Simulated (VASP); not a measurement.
## BN: single point with PBE

BN:

```
CELL_PARAMETERS angstrom
0.00000 1.75661 1.75661
1.75661 0.00000 1.75661
1.75661 1.75661 0.00000
ATOMIC_POSITIONS crystal
B 0.00000 0.00000 0.00000
N 0.25000 0.25000 0.25000
```

The cell isn't the ideal one: a relaxed cell with its volume scaled by 0.91.

| Item | Value |
| --- | --- |
| Program | VASP 6.6.1 |
| Task | single point |
| Functional | PBE |
| Potentials or basis | VASP PAW PBE potentials, release 64 (B, N) |
| Cutoff | 520 eV |
| k mesh | 14 × 14 × 14 |
| Occupations | gaussian, width 0.02 eV |
| Spin | no spin polarisation |
| Further INCAR settings | ALGO = Normal; EDIFF = 0.05; NBANDS = 11 |

```json
{
  "Pressure": "42.1 GPa",
  "Band gap on the k mesh": "4.53 eV, indirect (least direct gap 9.25 eV)"
}
```

Levels at points of the mesh, in eV from the valence-band top:
```
           k point  band 1  band 2  band 3  band 4  band 5  band 6  band 7  band 8
(0.00, 0.00, 0.00)  -21.24    0.00    0.00    0.00    9.25    9.25    9.25   11.76
(0.50, 0.00, 0.00)  -16.60  -11.50   -2.10   -2.10   11.19   11.19   11.29   16.12
(0.50, 0.50, 0.00)  -15.12   -9.49   -5.34   -5.34    4.53    9.70   19.29   19.29
```

Run time: 6.3 s on 1 thread of AMD EPYC 7R13 Processor (Zen 3) (shared host), peak memory 0.09 GiB.

Caveat: the pressure on the cell as given is tens of GPa. A k mesh can miss the band edges.
